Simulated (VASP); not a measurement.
# Gap, carriers and strain in CdCl2 (R-3m), part 8 of 11

Aim: the gap of CdCl2, the masses at its band edges and their response to strain. The start is a cell from a database of measured crystal structures.

VASP 6.6.1, plane waves and PAW; the level of theory is named at each step.

So far, least gap on mesh and path (eV): step 3 (bands on a dense mesh) 3.39; step 8 (bands on the mesh of the strain series) 3.39; step 10 (bands of the strained cell, strain hydrostatic -0.5 %) 3.40; step 12 (bands of the strained cell, strain hydrostatic 0.5 %) 3.38; step 14 (bands of the strained cell, strain along x -0.5 %) 3.40.

The database entry behind the starting cell has ideal inner coordinates that were not refined, so it need not match the best structure at ambient conditions.

## (15) Strained cell, atoms relaxed, strain along x 0.5 %

Level of this step: PBEsol; plane waves and PAW (Cd, Cl) (VASP).

The input, INCAR:

```
SYSTEM = CdCl2
PREC = Accurate
ENCUT = 400
EDIFF = 1E-06
NELM = 100
ISMEAR = 0
SIGMA = 0.02
LREAL = .FALSE.
ALGO = Normal
GGA = PS
NBANDS = 19
LORBIT = 11
LWAVE = .FALSE.
LCHARG = .FALSE.
KPAR = 4
IBRION = 2
NSW = 30
ISIF = 2
EDIFFG = -0.003
```

The input, POSCAR:

```
CdCl2
1.0
    1.9346250422      1.1113992930      5.8200000000
   -1.9346250422      1.1113992930      5.8200000000
    0.0000000000     -2.2227985850      5.8200000000
Cd Cl
1 2
Direct
    0.0000000000      0.0000000000      0.0000000000
    0.2525217022      0.2525217022      0.2525217022
    0.7474782978      0.7474782978      0.7474782978
```

The input, KPOINTS:

```
Automatic mesh
0
Gamma
8 8 8
0 0 0
```

Potentials, in the order of the species: Cd and Cl (PBE family, release 64).

Run with:

```console
mpirun -np 4 vasp_std
```

What it wrote:

```text
[... set-up lines as in an earlier step ...]
 entering main loop
       N       E                     dE             d eps       ncg     rms          rms(c)
DAV:   1     0.159453822618E+03    0.15945E+03   -0.11300E+04  5796   0.100E+03
DAV:   2     0.336623068169E+00   -0.15912E+03   -0.15415E+03  7065   0.268E+02
DAV:   3    -0.888302774143E+01   -0.92197E+01   -0.91929E+01  6642   0.669E+01
DAV:   4    -0.897723238814E+01   -0.94205E-01   -0.94169E-01  7433   0.710E+00
[...]
DAV:  11    -0.841508418676E+01    0.77549E-06   -0.98654E-05  6446   0.111E-01    0.218E-02
DAV:  12    -0.841509619317E+01   -0.12006E-04   -0.21473E-05  6064   0.402E-02    0.552E-03
DAV:  13    -0.841509645605E+01   -0.26288E-06   -0.24462E-06  7128   0.194E-02
   1 F= -.84150965E+01 E0= -.84150965E+01  d E =-.841510E+01
[...]
N       E                     dE             d eps       ncg     rms          rms(c)
DAV:   1    -0.841514844127E+01   -0.52248E-04   -0.81432E-03  5718   0.423E-01    0.485E-02
DAV:   2    -0.841517581670E+01   -0.27375E-04   -0.29875E-04  6365   0.104E-01    0.160E-02
DAV:   3    -0.841517513777E+01    0.67893E-06   -0.26959E-06  7249   0.119E-02
   2 F= -.84151751E+01 E0= -.84151751E+01  d E =-.786817E-04
 trial-energy change:   -0.000079  1 .order   -0.000077   -0.000092   -0.000063
 step:   3.1966(harm=  3.1966)  dis= 0.00474  next Energy=    -8.415243 (dE=-0.147E-03)
[...]
N       E                     dE             d eps       ncg     rms          rms(c)
DAV:   1    -0.841512583998E+01    0.49977E-04   -0.38707E-02  5712   0.922E-01    0.106E-01
DAV:   2    -0.841525306897E+01   -0.12723E-03   -0.14062E-03  6402   0.225E-01    0.355E-02
DAV:   3    -0.841524997809E+01    0.30909E-05   -0.12383E-05  7263   0.256E-02    0.238E-02
DAV:   4    -0.841524902297E+01    0.95512E-06   -0.16345E-05  6078   0.219E-02    0.648E-03
DAV:   5    -0.841524899158E+01    0.31388E-07   -0.24572E-06  5778   0.915E-03
   3 F= -.84152490E+01 E0= -.84152490E+01  d E =-.152536E-03
[...]
reached required accuracy - stopping structural energy minimisation
```

Run time: 66 s. Hardware: 4 MPI ranks of AMD EPYC 9R45, shared host; peak memory 1.3 GiB.

From OUTCAR (step 15):

```text
  Total       -0.3028605     -0.2245878      0.0916184      0.0000000     -0.0010251      0.0000000
  in kB       -6.4626713     -4.7924281      1.9550250      0.0000000     -0.0218752      0.0000000
  external PRESSURE =      -3.1000248 kB  Pullay stress =       0.0000000 kB

 POSITION                                       TOTAL-FORCE (eV/Angst)
 -----------------------------------------------------------------------------------
      0.00000      0.00000      0.00000         0.000000      0.000000      0.000000
      0.00000      0.00035      4.41377         0.000000      0.001598      0.000442
      0.00000     -0.00035     13.04623         0.000000     -0.001598     -0.000442
 -----------------------------------------------------------------------------------
    total drift:                                0.000000     -0.000000      0.000000

  FREE ENERGIE OF THE ION-ELECTRON SYSTEM (eV)
  ---------------------------------------------------
  free  energy   TOTEN  =        -8.4152489916 eV

  energy  without entropy=       -8.4152489916  energy(sigma->0) =       -8.41524899

[... 2 parts as in an earlier step ...]

[... 2 further parts left out ...]
[key lines of the parts left out:]
E-fermi :  -0.2710
```

No atom moved by 0.005 Å in the relaxation.

## (16) Bands of the strained cell, strain along x 0.5 %

Changes to INCAR since step 15:

```diff
@@ -10,3 +10,3 @@
 GGA = PS
-NBANDS = 19
+NBANDS = 26
 LORBIT = 11
@@ -15,5 +15,2 @@
 KPAR = 4
-IBRION = 2
-NSW = 30
 ISIF = 2
-EDIFFG = -0.003
```

The input, POSCAR:

```
CdCl2
1.0
    1.9346250422      1.1113992930      5.8200000000
   -1.9346250422      1.1113992930      5.8200000000
    0.0000000000     -2.2227985850      5.8200000000
Cd Cl
1 2
Direct
    0.0000000000      0.0000000000      0.0000000000
    0.2528451145      0.2528451145      0.2526897188
    0.7471548855      0.7471548855      0.7473102812
```

KPOINTS is that of step 15.

The input, KPOINTS_OPT:

```
Line mode
16
Line-mode
Reciprocal
  0.00000000   0.00000000   0.00000000 GAMMA
 -0.50000000  -0.50000000  -1.00000000 Y

 -0.50000000  -0.50000000  -1.00000000 Y
 -0.69097768  -0.69097768  -1.11804465 F

 -0.69097768  -0.69097768  -1.11804465 F
  0.00000000   0.00000000  -0.50000000 L

  0.00000000   0.00000000  -0.50000000 L
  0.19038598  -0.19038598  -0.50000000 I

  0.80961402   0.19038598   0.50000000 I1
  0.50000000   0.50000000   0.50000000 Z

  0.50000000   0.50000000   0.50000000 Z
  0.69097768   0.69097768   0.11804465 F1

 -0.50000000  -0.50000000  -1.00000000 Y
 -0.38327821  -0.61672179  -1.00000000 X1

  0.38327821  -0.38327821   0.00000000 X
  0.00000000   0.00000000   0.00000000 GAMMA

  0.00000000   0.00000000   0.00000000 GAMMA
  0.00000000  -0.50000000  -0.50000000 N

  0.50000000   0.00000000   0.00000000 M
  0.00000000   0.00000000   0.00000000 GAMMA
```

Run with:

```console
mpirun -np 4 vasp_std
```

What it wrote:

```text
[... set-up lines as in an earlier step ...]
 entering main loop
       N       E                     dE             d eps       ncg     rms          rms(c)
DAV:   1     0.153712940670E+03    0.15371E+03   -0.10791E+04  8096   0.731E+02
DAV:   2    -0.400194614686E+00   -0.15411E+03   -0.14694E+03  9428   0.212E+02
DAV:   3    -0.890449408345E+01   -0.85043E+01   -0.84672E+01  9650   0.517E+01
DAV:   4    -0.897590996238E+01   -0.71416E-01   -0.71396E-01  9562   0.482E+00
[...]
DAV:  11    -0.841524252659E+01   -0.12403E-04   -0.11864E-04  8898   0.961E-02    0.293E-02
DAV:  12    -0.841524798657E+01   -0.54600E-05   -0.16917E-05  8602   0.262E-02    0.920E-03
DAV:  13    -0.841524852170E+01   -0.53513E-06   -0.17848E-06  8966   0.113E-02
   1 F= -.84152485E+01 E0= -.84152485E+01  d E =-.171115E-26
 Start KPOINTS_OPT (optional k-point list driver)
k-point batch [1-150\160]
       N       E                     dE             ncg
DAV:   1     0.299073176145E+04   -0.87064E+05     8056
DAV:   2    -0.201374248648E+05   -0.23128E+05     9400
DAV:   3    -0.214169440408E+05   -0.12795E+04     9638
DAV:   4    -0.214280588131E+05   -0.11115E+02     9642
DAV:   5    -0.214282219486E+05   -0.16314E+00     9858
DAV:   6    -0.214282251221E+05   -0.31735E-02     9768
DAV:   7    -0.214282251916E+05   -0.69520E-04     9800
DAV:   8    -0.214282251930E+05   -0.13794E-05     7576
DAV:   9    -0.214282251932E+05   -0.19372E-06     6518
k-point batch [151-160\160]
       N       E                     dE             ncg
DAV:   1     0.866003213874E+05   -0.13293E+04      528
DAV:   2     0.850184482238E+05   -0.15819E+04      576
DAV:   3     0.849285000579E+05   -0.89948E+02      630
DAV:   4     0.849277253565E+05   -0.77470E+00      624
DAV:   5     0.849277145802E+05   -0.10776E-01      658
DAV:   6     0.849277143746E+05   -0.20564E-03      640
DAV:   7     0.849277143700E+05   -0.45336E-05      664
DAV:   8     0.849277143699E+05   -0.91895E-07      448
```

It took 90 s on 4 MPI ranks; peak memory 1.8 GiB.

OUTCAR, selected parts (step 16):

```text
  Total       -0.2980362     -0.2195395      0.1008521      0.0000000     -0.0010969      0.0000000
  in kB       -6.3597266     -4.6847023      2.1520592      0.0000000     -0.0234070      0.0000000
  external PRESSURE =      -2.9641232 kB  Pullay stress =       0.0000000 kB

 POSITION                                       TOTAL-FORCE (eV/Angst)
 -----------------------------------------------------------------------------------
      0.00000      0.00000      0.00000         0.000000      0.000000     -0.000000
      0.00000      0.00035      4.41377         0.000000      0.001619      0.000761
      0.00000     -0.00035     13.04623         0.000000     -0.001619     -0.000761
 -----------------------------------------------------------------------------------
    total drift:                               -0.000000      0.000000     -0.000000

  FREE ENERGIE OF THE ION-ELECTRON SYSTEM (eV)
  ---------------------------------------------------
  free  energy   TOTEN  =        -8.4152485217 eV

  energy  without entropy=       -8.4152485217  energy(sigma->0) =       -8.41524852

[... 2 parts as in an earlier step ...]

[... 1 further part left out ...]
[key lines of the parts left out:]
E-fermi :  -0.2435
```

Electronic bands along the path, in eV, zero at the valence-band top; v1 is the highest filled band, c1 the lowest empty one:

```
          point     v4     v3     v2     v1    c1    c2    c3    c4
              Γ  -0.70  -0.23  -0.22  -0.20  3.38  5.96  8.85  8.90
0.53 of the way  -1.27  -1.04  -0.73  -0.21  4.88  7.47  8.70  9.64
              Y  -1.76  -1.16  -0.10   0.00  4.41  6.50  8.86  9.43
0.47 of the way  -1.73  -1.22  -0.11  -0.02  4.46  6.53  8.91  9.47
              F  -1.66  -1.38  -0.16  -0.06  4.61  6.61  9.04  9.59
0.53 of the way  -1.70  -1.23  -0.25  -0.17  4.57  6.82  9.03  9.60
              L  -1.58  -1.56  -0.63  -0.34  4.93  7.26  9.37  9.79
0.47 of the way  -1.95  -1.77  -0.47  -0.46  5.21  8.05  9.14  9.26
              I  -2.13  -1.72  -0.45  -0.32  5.23  8.09  8.49  9.46
     jump to I1  -2.13  -1.72  -0.45  -0.32  5.23  8.09  8.49  9.46
0.47 of the way  -1.40  -0.84  -0.69  -0.24  4.99  7.73  8.28  9.05
              Z  -0.82  -0.81  -0.12  -0.11  4.47  6.02  9.14  9.19
0.47 of the way  -1.33  -0.85  -0.70  -0.13  4.86  7.18  8.83  9.54
             F1  -1.66  -1.38  -0.16  -0.06  4.61  6.61  9.04  9.59
      jump to Y  -1.76  -1.16  -0.10   0.00  4.41  6.50  8.86  9.43
0.53 of the way  -1.92  -1.19  -0.29  -0.08  4.67  6.92  8.75  9.32
             X1  -2.17  -1.44  -0.41  -0.26  5.07  7.76  8.39  9.57
      jump to X  -2.17  -1.44  -0.41  -0.26  5.07  7.76  8.39  9.57
0.53 of the way  -1.89  -1.07  -0.69  -0.02  5.04  7.51  8.08  9.59
              Γ  -0.70  -0.23  -0.22  -0.20  3.38  5.96  8.85  8.90
0.47 of the way  -1.16  -1.13  -0.18  -0.09  4.66  6.72  8.15  9.64
              N  -1.73  -1.18  -0.08   0.00  4.42  6.53  8.87  9.48
      jump to M  -1.57  -1.56  -0.64  -0.32  4.95  7.30  9.36  9.79
0.47 of the way  -1.36  -1.17  -0.30  -0.29  4.82  7.12  8.28  9.74
              Γ  -0.70  -0.23  -0.22  -0.20  3.38  5.96  8.85  8.90
```

Of the projections kept (Cd, Cl), the largest for each band there; the rest of the weight can lie on other orbitals:

```
point       v4       v3       v2       v1       c1       c2       c3       c4
    Γ  Cl 0.97  Cl 0.86  Cl 0.86  Cl 0.99  Cd 0.52  Cd 0.73  Cd 0.94  Cd 0.94
    Y  Cl 0.93  Cl 0.95  Cl 0.87  Cl 0.90  Cd 0.68  Cd 0.55  Cd 0.89  Cd 0.77
    F  Cl 0.93  Cl 0.94  Cl 0.87  Cl 0.90  Cd 0.64  Cd 0.54  Cd 0.60  Cd 0.75
    L  Cl 0.93  Cl 0.95  Cl 0.87  Cl 0.87  Cd 0.61  Cd 0.57  Cd 0.50  Cl 0.54
    I  Cl 0.85  Cl 0.90  Cl 0.90  Cl 0.89  Cd 0.57  Cd 0.59  Cl 0.60  Cd 0.51
   I1  Cl 0.85  Cl 0.90  Cl 0.90  Cl 0.89  Cd 0.57  Cd 0.59  Cl 0.60  Cd 0.51
```

For the least gap on mesh and path, step 8 gave 3.39 eV; this run, with strain along x 0.5 %, gives 3.38 eV.

## (17) Strained cell, atoms relaxed

Changes to INCAR since step 16:

```diff
@@ -10,3 +10,3 @@
 GGA = PS
-NBANDS = 26
+NBANDS = 19
 LORBIT = 11
@@ -15,2 +15,5 @@
 KPAR = 4
+IBRION = 2
+NSW = 30
 ISIF = 2
+EDIFFG = -0.003
```

The input, POSCAR:

```
CdCl2
1.0
    1.9250000420      1.1058422965      5.8200000000
   -1.9250000420      1.1058422965      5.8200000000
    0.0000000000     -2.2116845921      5.8200000000
Cd Cl
1 2
Direct
    0.0000000000      0.0000000000      0.0000000000
    0.2525217022      0.2525217022      0.2525217022
    0.7474782978      0.7474782978      0.7474782978
```

KPOINTS is that of step 16.

Run with:

```console
mpirun -np 4 vasp_std
```

What it wrote:

```text
[... set-up lines as in an earlier step ...]
 entering main loop
       N       E                     dE             d eps       ncg     rms          rms(c)
DAV:   1     0.161458931457E+03    0.16146E+03   -0.11339E+04  5756   0.101E+03
DAV:   2     0.631984965845E+00   -0.16083E+03   -0.15586E+03  6995   0.268E+02
DAV:   3    -0.887202310333E+01   -0.95040E+01   -0.94758E+01  6691   0.679E+01
DAV:   4    -0.896926139803E+01   -0.97238E-01   -0.97202E-01  7208   0.722E+00
[...]
DAV:  11    -0.841533663470E+01    0.22472E-05   -0.10240E-04  6515   0.116E-01    0.221E-02
DAV:  12    -0.841534818988E+01   -0.11555E-04   -0.21165E-05  6022   0.394E-02    0.589E-03
DAV:  13    -0.841534847146E+01   -0.28159E-06   -0.23832E-06  7132   0.192E-02
   1 F= -.84153485E+01 E0= -.84153485E+01  d E =-.841535E+01
[...]
N       E                     dE             d eps       ncg     rms          rms(c)
DAV:   1    -0.841539997904E+01   -0.51789E-04   -0.80317E-03  5718   0.422E-01    0.498E-02
DAV:   2    -0.841542634466E+01   -0.26366E-04   -0.29308E-04  6400   0.103E-01    0.171E-02
DAV:   3    -0.841542552370E+01    0.82096E-06   -0.25583E-06  7096   0.117E-02
   2 F= -.84154255E+01 E0= -.84154255E+01  d E =-.770522E-04
 trial-energy change:   -0.000077  1 .order   -0.000076   -0.000091   -0.000062
 step:   3.1533(harm=  3.1533)  dis= 0.00464  next Energy=    -8.415491 (dE=-0.143E-03)
[...]
N       E                     dE             d eps       ncg     rms          rms(c)
DAV:   1    -0.841537914334E+01    0.47201E-04   -0.36727E-02  5706   0.901E-01    0.104E-01
DAV:   2    -0.841549850543E+01   -0.11936E-03   -0.13324E-03  6416   0.220E-01    0.350E-02
DAV:   3    -0.841549536223E+01    0.31432E-05   -0.11725E-05  7263   0.250E-02    0.234E-02
DAV:   4    -0.841549404814E+01    0.13141E-05   -0.14663E-05  6104   0.208E-02    0.633E-03
DAV:   5    -0.841549402627E+01    0.21874E-07   -0.22440E-06  5731   0.880E-03
   3 F= -.84154940E+01 E0= -.84154940E+01  d E =-.145555E-03
[...]
reached required accuracy - stopping structural energy minimisation
```

The job ended after 67 s (4 MPI ranks; peak memory 1.3 GiB).

Parts of OUTCAR (step 17):

```text
  Total       -0.1336465     -0.0533331      0.1381911      0.0000000     -0.0017220      0.0000000
  in kB       -2.8805139     -1.1495003      2.9784656      0.0000000     -0.0371141      0.0000000
  external PRESSURE =      -0.3505162 kB  Pullay stress =       0.0000000 kB

 POSITION                                       TOTAL-FORCE (eV/Angst)
 -----------------------------------------------------------------------------------
      0.00000      0.00000      0.00000         0.000000     -0.000000      0.000000
      0.00000      0.00048      4.40439        -0.000000      0.001881     -0.000176
      0.00000     -0.00048     13.05561        -0.000000     -0.001881      0.000176
 -----------------------------------------------------------------------------------
    total drift:                               -0.000000      0.000000     -0.000000

  FREE ENERGIE OF THE ION-ELECTRON SYSTEM (eV)
  ---------------------------------------------------
  free  energy   TOTEN  =        -8.4154940263 eV

  energy  without entropy=       -8.4154940263  energy(sigma->0) =       -8.41549403

[... 2 parts as in an earlier step ...]

[... 2 further parts left out ...]
[key lines of the parts left out:]
E-fermi :  -0.2001
```

(Continued in part 9 of 11.)

[Lines on the potential files, build, host, timing and source positions are cut from VASP's logs without a mark.]

[Logs are printed without paths, hosts, clocks, repeated set-up lines and the standing remarks that a program may print on its own settings, such as how far it seeks lower states.]

[Hosts, paths, dates, database ids (printed as entryN), source tags and the programs' standing remarks are cut or masked in the printed files.]

[In band tables of VASP the shares of atoms and orbitals are scaled to a sum of 1 inside the atoms' spheres.]

[Gaps and slopes under strain along one axis are those of the sampled path and mesh points; where strain splits equal valleys, another of them can be the edge.]
